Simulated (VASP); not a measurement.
# Al2Cu (Khatyrkite): molecular dynamics, part 2 of 3

How do the atoms of Al2Cu (Khatyrkite) move at these temperatures? The start is a cell from a database of measured crystal structures.

VASP 6.6.1; PBEsol; plane waves and PAW (Cu, Al).

So far. Step 2 (Relax the host): The run ended after 8 ionic steps, 0.043 eV below its first step, once forces and stress met EDIFFG = -0.02.

## Step 3: Molecular dynamics

System of this step: Al2Cu (Khatyrkite). It takes space group I4/mcm (No. 140, tetragonal). The conventional cell has a = 5.968 Å, b = 5.968 Å, c = 4.873 Å, α = 90.00°, β = 90.00°, γ = 90.00°. Cu has 2 Cu at 2.44 Å and 8 Al at 2.55 Å nearest. Al has 4 Cu at 2.55 Å and 1 Al at 2.70 Å nearest. Farther neighbours are not listed.

Few k-points, a looser threshold and, at fixed cell, a modest cutoff make many steps affordable, at some cost in the accuracy of forces and more in that of pressure. The electronic smearing is set to the highest ionic temperature of the stage, and to no less than 300 K.

The input, INCAR:

```
SYSTEM = Al2Cu
PREC = Normal
ENCUT = 260
EDIFF = 1E-04
NELM = 120
ISMEAR = -1
SIGMA = 0.0431
LREAL = Auto
ALGO = VeryFast
GGA = PS
NBANDS = 92
LASPH = .TRUE.
LWAVE = .FALSE.
LCHARG = .FALSE.
NCORE = 4
IBRION = 0
NSW = 150
POTIM = 2
TEBEG = 500
TEEND = 500
ISYM = 0
ISIF = 2
NELMIN = 4
MAXMIX = 40
NBLOCK = 1
RANDOM_SEED = 38803 0 0
NWRITE = 1
MDALGO = 4
NHC_NCHAINS = 3
NHC_PERIOD = 40
```

The input, POSCAR:

```
Al2Cu
1.0
    5.9683189126      0.0000000000      0.0000000000
    0.0000000000      5.9683189126      0.0000000000
    0.0000000000      0.0000000000      9.7463049160
Cu Al
8 16
Direct
    0.0000000000      0.0000000000      0.1250000000
    0.0000000000      0.0000000000      0.6250000000
    0.5000000000      0.5000000000      0.3750000000
    0.5000000000      0.5000000000      0.8750000000
    0.0000000000      0.0000000000      0.3750000000
    0.0000000000      0.0000000000      0.8750000000
    0.5000000000      0.5000000000      0.6250000000
    0.5000000000      0.5000000000      0.1250000000
    0.1598241570      0.3401758430      0.0000000000
    0.1598241570      0.3401758430      0.5000000000
    0.6598241570      0.8401758430      0.2500000000
    0.6598241570      0.8401758430      0.7500000000
    0.8401758430      0.3401758430      0.2500000000
    0.8401758430      0.3401758430      0.7500000000
    0.3401758430      0.8401758430      0.5000000000
    0.3401758430      0.8401758430      0.0000000000
    0.3401758430      0.1598241570      0.2500000000
    0.3401758430      0.1598241570      0.7500000000
    0.8401758430      0.6598241570      0.5000000000
    0.8401758430      0.6598241570      0.0000000000
    0.6598241570      0.1598241570      0.0000000000
    0.6598241570      0.1598241570      0.5000000000
    0.1598241570      0.6598241570      0.2500000000
    0.1598241570      0.6598241570      0.7500000000
```

The input, KPOINTS:

```
Automatic mesh
0
Monkhorst-Pack
2 2 2
0 0 0
```

The projector-augmented-wave data sets are Cu and Al (PBE family, release 64).

On the command line:

```sh
$ mpirun -np 4 vasp_std
```

Log:

```text
[banner, memory and clock lines left out]
running    4 mpi-ranks, on    1 nodes
 distrk:  each k-point on    4 cores,    1 groups
 distr:  one band on    4 cores,    1 groups

 POSCAR found type information on POSCAR CuAl
 POSCAR found :  2 types and      24 ions
 [... a notice as in an earlier step ...]

 LDA part: xc-table for (Slater+PW92), standard interpolation
 POSCAR, INCAR and KPOINTS ok, starting setup
 FFT: planning ... GRIDC
 FFT: planning ... GRID_SOFT
 FFT: planning ... GRID
 WAVECAR not read
 prediction of wavefunctions initialized - no I/O
 entering main loop
       N       E                     dE             d eps       ncg     rms          rms(c)
RMM:   1     0.630284058026E+03    0.63028E+03   -0.28004E+04   368   0.832E+02
RMM:   2     0.263847143099E+02   -0.60390E+03   -0.60637E+03   368   0.217E+02
RMM:   3    -0.621107737307E+02   -0.88495E+02   -0.70579E+02   368   0.113E+02
RMM:   4    -0.105795361838E+03   -0.43685E+02   -0.20855E+02   368   0.666E+01
RMM:   5    -0.116531143508E+03   -0.10736E+02   -0.99280E+01   368   0.456E+01
RMM:   6    -0.121394045310E+03   -0.48629E+01   -0.43082E+01   368   0.288E+01
RMM:   7    -0.123619694963E+03   -0.22256E+01   -0.20935E+01   368   0.214E+01
RMM:   8    -0.124676274434E+03   -0.10566E+01   -0.99935E+00   368   0.137E+01
RMM:   9    -0.125580666247E+03   -0.90439E+00   -0.88147E+00   909   0.104E+01
RMM:  10    -0.125728583274E+03   -0.14792E+00   -0.14109E+00   936   0.218E+00
RMM:  11    -0.125741321341E+03   -0.12738E-01   -0.10625E-01   927   0.786E-01
RMM:  12    -0.125742613964E+03   -0.12926E-02   -0.12007E-02   763   0.192E-01    0.453E+01
RMM:  13    -0.151378006169E+03   -0.25635E+02   -0.61300E+02  1288   0.148E+02    0.396E+01
RMM:  14    -0.106340545463E+03    0.45037E+02   -0.18160E+02  1280   0.760E+01    0.876E+00
RMM:  15    -0.105245255235E+03    0.10953E+01   -0.25329E+01  1252   0.276E+01    0.845E+00
RMM:  16    -0.104273507587E+03    0.97175E+00   -0.24261E+00   996   0.794E+00    0.118E+00
RMM:  17    -0.104268048283E+03    0.54593E-02   -0.32669E-01   814   0.311E+00    0.123E+00
RMM:  18    -0.104254949683E+03    0.13099E-01   -0.22797E-02   763   0.787E-01    0.839E-01
RMM:  19    -0.104242113803E+03    0.12836E-01   -0.26452E-02   740   0.797E-01    0.165E-01
RMM:  20    -0.104242329219E+03   -0.21542E-03   -0.93873E-03   738   0.232E-01    0.489E-02
RMM:  21    -0.104242379707E+03   -0.50487E-04   -0.93730E-04   709   0.127E-01
      1 T=   501. E= -.10275430E+03 F= -.10424238E+03 E0= -.10417901E+03  EK= 0.14881E+01 SP= -.65E-05 SK= 0.67E-05
 bond charge predicted
       N       E                     dE             d eps       ncg     rms          rms(c)
RMM:   1    -0.104220772572E+03    0.21557E-01   -0.26360E+00   736   0.533E+00    0.327E-01
RMM:   2    -0.104230824206E+03   -0.10052E-01   -0.12861E-01   748   0.225E+00    0.292E-01
RMM:   3    -0.104235397237E+03   -0.45730E-02   -0.60449E-02   870   0.116E+00    0.205E-01
RMM:   4    -0.104236087440E+03   -0.69020E-03   -0.12145E-02   852   0.430E-01    0.159E-01
RMM:   5    -0.104236120953E+03   -0.33513E-04   -0.84700E-04   610   0.919E-02
      2 T=   498. E= -.10275476E+03 F= -.10423612E+03 E0= -.10417336E+03  EK= 0.14814E+01 SP= -.59E-04 SK= 0.61E-04
[... from here on, the cycles between the ionic steps are left out ...]
      3 T=   489. E= -.10275520E+03 F= -.10420977E+03 E0= -.10414782E+03  EK= 0.14546E+01 SP= -.18E-03 SK= 0.17E-03
      5 T=   454. E= -.10275317E+03 F= -.10410180E+03 E0= -.10404327E+03  EK= 0.13488E+01 SP= -.75E-03 SK= 0.56E-03
      7 T=   397. E= -.10274783E+03 F= -.10392812E+03 E0= -.10387640E+03  EK= 0.11813E+01 SP= -.23E-02 SK= 0.13E-02
      9 T=   327. E= -.10274776E+03 F= -.10371789E+03 E0= -.10367076E+03  EK= 0.97287E+00 SP= -.56E-02 SK= 0.28E-02
     11 T=   254. E= -.10274549E+03 F= -.10349626E+03 E0= -.10345440E+03  EK= 0.75644E+00 SP= -.12E-01 SK= 0.60E-02
     13 T=   189. E= -.10274552E+03 F= -.10329992E+03 E0= -.10326231E+03  EK= 0.56392E+00 SP= -.22E-01 SK= 0.12E-01
     15 T=   142. E= -.10274548E+03 F= -.10315429E+03 E0= -.10311995E+03  EK= 0.42275E+00 SP= -.37E-01 SK= 0.23E-01
     17 T=   116. E= -.10274532E+03 F= -.10307411E+03 E0= -.10304212E+03  EK= 0.34760E+00 SP= -.57E-01 SK= 0.39E-01
     19 T=   113. E= -.10274525E+03 F= -.10305939E+03 E0= -.10302866E+03  EK= 0.33867E+00 SP= -.84E-01 SK= 0.60E-01
     21 T=   128. E= -.10274499E+03 F= -.10309614E+03 E0= -.10306562E+03  EK= 0.38319E+00 SP= -.12E+00 SK= 0.85E-01
     23 T=   154. E= -.10274447E+03 F= -.10316268E+03 E0= -.10313126E+03  EK= 0.46070E+00 SP= -.16E+00 SK= 0.11E+00
     25 T=   183. E= -.10274372E+03 F= -.10323603E+03 E0= -.10320285E+03  EK= 0.54908E+00 SP= -.20E+00 SK= 0.14E+00
     27 T=   210. E= -.10274285E+03 F= -.10329785E+03 E0= -.10326238E+03  EK= 0.63012E+00 SP= -.25E+00 SK= 0.17E+00
     29 T=   231. E= -.10274207E+03 F= -.10333781E+03 E0= -.10330011E+03  EK= 0.69279E+00 SP= -.30E+00 SK= 0.20E+00
     31 T=   245. E= -.10274144E+03 F= -.10335391E+03 E0= -.10331454E+03  EK= 0.73402E+00 SP= -.35E+00 SK= 0.22E+00
     33 T=   253. E= -.10274103E+03 F= -.10335152E+03 E0= -.10331138E+03  EK= 0.75793E+00 SP= -.40E+00 SK= 0.25E+00
     35 T=   258. E= -.10274075E+03 F= -.10334034E+03 E0= -.10330020E+03  EK= 0.77322E+00 SP= -.44E+00 SK= 0.27E+00
     37 T=   264. E= -.10274070E+03 F= -.10333143E+03 E0= -.10329171E+03  EK= 0.79023E+00 SP= -.49E+00 SK= 0.29E+00
     39 T=   273. E= -.10274659E+03 F= -.10333956E+03 E0= -.10329927E+03  EK= 0.81776E+00 SP= -.53E+00 SK= 0.31E+00
     41 T=   288. E= -.10275558E+03 F= -.10336744E+03 E0= -.10332649E+03  EK= 0.86140E+00 SP= -.57E+00 SK= 0.32E+00
     43 T=   307. E= -.10273792E+03 F= -.10338260E+03 E0= -.10334128E+03  EK= 0.91857E+00 SP= -.60E+00 SK= 0.33E+00
     45 T=   330. E= -.10273807E+03 F= -.10342657E+03 E0= -.10338329E+03  EK= 0.98643E+00 SP= -.63E+00 SK= 0.33E+00
     47 T=   354. E= -.10273828E+03 F= -.10347580E+03 E0= -.10342978E+03  EK= 0.10591E+01 SP= -.66E+00 SK= 0.33E+00
     49 T=   378. E= -.10273861E+03 F= -.10352180E+03 E0= -.10347278E+03  EK= 0.11281E+01 SP= -.68E+00 SK= 0.33E+00
     51 T=   396. E= -.10273888E+03 F= -.10355496E+03 E0= -.10350303E+03  EK= 0.11837E+01 SP= -.70E+00 SK= 0.33E+00
     53 T=   408. E= -.10273924E+03 F= -.10356696E+03 E0= -.10351266E+03  EK= 0.12171E+01 SP= -.71E+00 SK= 0.32E+00
     55 T=   409. E= -.10273959E+03 F= -.10355075E+03 E0= -.10349482E+03  EK= 0.12213E+01 SP= -.73E+00 SK= 0.32E+00
     57 T=   400. E= -.10273992E+03 F= -.10350327E+03 E0= -.10344645E+03  EK= 0.11931E+01 SP= -.74E+00 SK= 0.31E+00
     59 T=   380. E= -.10274012E+03 F= -.10342705E+03 E0= -.10336989E+03  EK= 0.11350E+01 SP= -.75E+00 SK= 0.30E+00
     61 T=   354. E= -.10274018E+03 F= -.10333175E+03 E0= -.10327445E+03  EK= 0.10567E+01 SP= -.77E+00 SK= 0.30E+00
     63 T=   326. E= -.10274010E+03 F= -.10323188E+03 E0= -.10317437E+03  EK= 0.97311E+00 SP= -.78E+00 SK= 0.30E+00
     65 T=   302. E= -.10273999E+03 F= -.10314337E+03 E0= -.10308544E+03  EK= 0.90028E+00 SP= -.80E+00 SK= 0.30E+00
     67 T=   285. E= -.10273996E+03 F= -.10307940E+03 E0= -.10302099E+03  EK= 0.85179E+00 SP= -.81E+00 SK= 0.30E+00
     69 T=   280. E= -.10273974E+03 F= -.10304711E+03 E0= -.10298846E+03  EK= 0.83561E+00 SP= -.83E+00 SK= 0.30E+00
     71 T=   285. E= -.10273943E+03 F= -.10304665E+03 E0= -.10298826E+03  EK= 0.85245E+00 SP= -.85E+00 SK= 0.31E+00
     73 T=   300. E= -.10273906E+03 F= -.10307337E+03 E0= -.10301592E+03  EK= 0.89824E+00 SP= -.88E+00 SK= 0.31E+00
     75 T=   323. E= -.10273857E+03 F= -.10311910E+03 E0= -.10306325E+03  EK= 0.96536E+00 SP= -.90E+00 SK= 0.32E+00
     77 T=   349. E= -.10273812E+03 F= -.10317382E+03 E0= -.10312011E+03  EK= 0.10439E+01 SP= -.93E+00 SK= 0.32E+00
     79 T=   376. E= -.10273763E+03 F= -.10322693E+03 E0= -.10317572E+03  EK= 0.11233E+01 SP= -.95E+00 SK= 0.32E+00
     81 T=   399. E= -.10273731E+03 F= -.10326894E+03 E0= -.10322038E+03  EK= 0.11934E+01 SP= -.98E+00 SK= 0.32E+00
     83 T=   417. E= -.10273706E+03 F= -.10329196E+03 E0= -.10324594E+03  EK= 0.12460E+01 SP= -.10E+01 SK= 0.32E+00
     85 T=   426. E= -.10273701E+03 F= -.10329083E+03 E0= -.10324699E+03  EK= 0.12749E+01 SP= -.10E+01 SK= 0.31E+00
     87 T=   427. E= -.10273701E+03 F= -.10326322E+03 E0= -.10322101E+03  EK= 0.12773E+01 SP= -.11E+01 SK= 0.31E+00
     89 T=   419. E= -.10273710E+03 F= -.10321083E+03 E0= -.10316965E+03  EK= 0.12542E+01 SP= -.11E+01 SK= 0.31E+00
     91 T=   405. E= -.10273722E+03 F= -.10313996E+03 E0= -.10309940E+03  EK= 0.12116E+01 SP= -.11E+01 SK= 0.30E+00
     93 T=   387. E= -.10273734E+03 F= -.10305971E+03 E0= -.10301962E+03  EK= 0.11583E+01 SP= -.11E+01 SK= 0.30E+00
     95 T=   370. E= -.10273737E+03 F= -.10298070E+03 E0= -.10294118E+03  EK= 0.11053E+01 SP= -.12E+01 SK= 0.30E+00
     97 T=   355. E= -.10273742E+03 F= -.10291293E+03 E0= -.10287416E+03  EK= 0.10627E+01 SP= -.12E+01 SK= 0.30E+00
     99 T=   347. E= -.10273741E+03 F= -.10286278E+03 E0= -.10282475E+03  EK= 0.10374E+01 SP= -.12E+01 SK= 0.31E+00
    101 T=   345. E= -.10273738E+03 F= -.10283226E+03 E0= -.10279463E+03  EK= 0.10319E+01 SP= -.12E+01 SK= 0.31E+00
    103 T=   349. E= -.10273728E+03 F= -.10281946E+03 E0= -.10278154E+03  EK= 0.10447E+01 SP= -.13E+01 SK= 0.31E+00
    105 T=   358. E= -.10273712E+03 F= -.10282068E+03 E0= -.10278152E+03  EK= 0.10724E+01 SP= -.13E+01 SK= 0.31E+00
    107 T=   371. E= -.10273689E+03 F= -.10283193E+03 E0= -.10279056E+03  EK= 0.11113E+01 SP= -.13E+01 SK= 0.32E+00
    109 T=   387. E= -.10273665E+03 F= -.10285027E+03 E0= -.10280590E+03  EK= 0.11584E+01 SP= -.14E+01 SK= 0.32E+00
    111 T=   405. E= -.10273642E+03 F= -.10287390E+03 E0= -.10282606E+03  EK= 0.12119E+01 SP= -.14E+01 SK= 0.31E+00
    113 T=   424. E= -.10273618E+03 F= -.10290030E+03 E0= -.10284901E+03  EK= 0.12693E+01 SP= -.14E+01 SK= 0.31E+00
    115 T=   444. E= -.10273603E+03 F= -.10292802E+03 E0= -.10287377E+03  EK= 0.13286E+01 SP= -.14E+01 SK= 0.31E+00
    117 T=   465. E= -.10273591E+03 F= -.10295774E+03 E0= -.10290141E+03  EK= 0.13905E+01 SP= -.15E+01 SK= 0.30E+00
    119 T=   487. E= -.10273588E+03 F= -.10299020E+03 E0= -.10293284E+03  EK= 0.14553E+01 SP= -.15E+01 SK= 0.30E+00
    121 T=   510. E= -.10273591E+03 F= -.10302596E+03 E0= -.10296852E+03  EK= 0.15235E+01 SP= -.15E+01 SK= 0.29E+00
    123 T=   533. E= -.10273611E+03 F= -.10306319E+03 E0= -.10300629E+03  EK= 0.15927E+01 SP= -.15E+01 SK= 0.28E+00
    125 T=   555. E= -.10273653E+03 F= -.10309557E+03 E0= -.10303945E+03  EK= 0.16563E+01 SP= -.16E+01 SK= 0.27E+00
    127 T=   571. E= -.10273701E+03 F= -.10311344E+03 E0= -.10305801E+03  EK= 0.17041E+01 SP= -.16E+01 SK= 0.25E+00
    129 T=   579. E= -.10273749E+03 F= -.10310787E+03 E0= -.10305284E+03  EK= 0.17268E+01 SP= -.16E+01 SK= 0.24E+00
    131 T=   576. E= -.10273788E+03 F= -.10307360E+03 E0= -.10301863E+03  EK= 0.17186E+01 SP= -.16E+01 SK= 0.23E+00
    133 T=   563. E= -.10273836E+03 F= -.10301211E+03 E0= -.10295686E+03  EK= 0.16807E+01 SP= -.16E+01 SK= 0.22E+00
    135 T=   543. E= -.10273879E+03 F= -.10293001E+03 E0= -.10287420E+03  EK= 0.16198E+01 SP= -.16E+01 SK= 0.21E+00
    137 T=   519. E= -.10273904E+03 F= -.10283770E+03 E0= -.10278108E+03  EK= 0.15469E+01 SP= -.17E+01 SK= 0.20E+00
    139 T=   494. E= -.10273922E+03 F= -.10274716E+03 E0= -.10268958E+03  EK= 0.14741E+01 SP= -.17E+01 SK= 0.20E+00
    141 T=   474. E= -.10273936E+03 F= -.10266859E+03 E0= -.10261000E+03  EK= 0.14123E+01 SP= -.17E+01 SK= 0.19E+00
    143 T=   459. E= -.10273932E+03 F= -.10261002E+03 E0= -.10255060E+03  EK= 0.13702E+01 SP= -.17E+01 SK= 0.18E+00
    145 T=   454. E= -.10273928E+03 F= -.10257641E+03 E0= -.10251669E+03  EK= 0.13529E+01 SP= -.17E+01 SK= 0.18E+00
    147 T=   457. E= -.10273922E+03 F= -.10256828E+03 E0= -.10250933E+03  EK= 0.13615E+01 SP= -.17E+01 SK= 0.17E+00
    149 T=   467. E= -.10273924E+03 F= -.10258120E+03 E0= -.10252482E+03  EK= 0.13918E+01 SP= -.17E+01 SK= 0.17E+00
Information: wavefunction orthogonal band   92  0.8920
 bond charge predicted
 prediction of wavefunctions
       N       E                     dE             d eps       ncg     rms          rms(c)
RMM:   1    -0.102592900999E+03   -0.11707E-01   -0.92463E-03   914   0.216E-01    0.246E-02
RMM:   2    -0.102592973040E+03   -0.72041E-04   -0.77661E-04   594   0.775E-02    0.229E-02
RMM:   3    -0.102592984919E+03   -0.11879E-04   -0.11199E-04   484   0.382E-02    0.212E-02
RMM:   4    -0.102592987583E+03   -0.26635E-05   -0.23827E-05   457   0.219E-02
    150 T=   474. E= -.10273929E+03 F= -.10259299E+03 E0= -.10253874E+03  EK= 0.14124E+01 SP= -.17E+01 SK= 0.17E+00
Information: wavefunction orthogonal band   91  0.8729
 bond charge predicted
 prediction of wavefunctions
 wavefunctions rotated
```

Run time: 11 min. Hardware: 4 MPI ranks of AMD EPYC 7R43, shared host; peak memory 0.44 GiB.

[end of part 2 of 3]

[Lines on the potential files, build, host, timing and source positions are cut from VASP's logs without a mark.]

[Logs are printed without paths, hosts, clocks, repeated set-up lines and the standing remarks that a program may print on its own settings, such as how far it seeks lower states.]

[Hosts, paths, dates, database ids (printed as entryN), source tags and the programs' standing remarks are cut or masked in the printed files.]

[Runs that stopped without an error message from VASP are left out.]
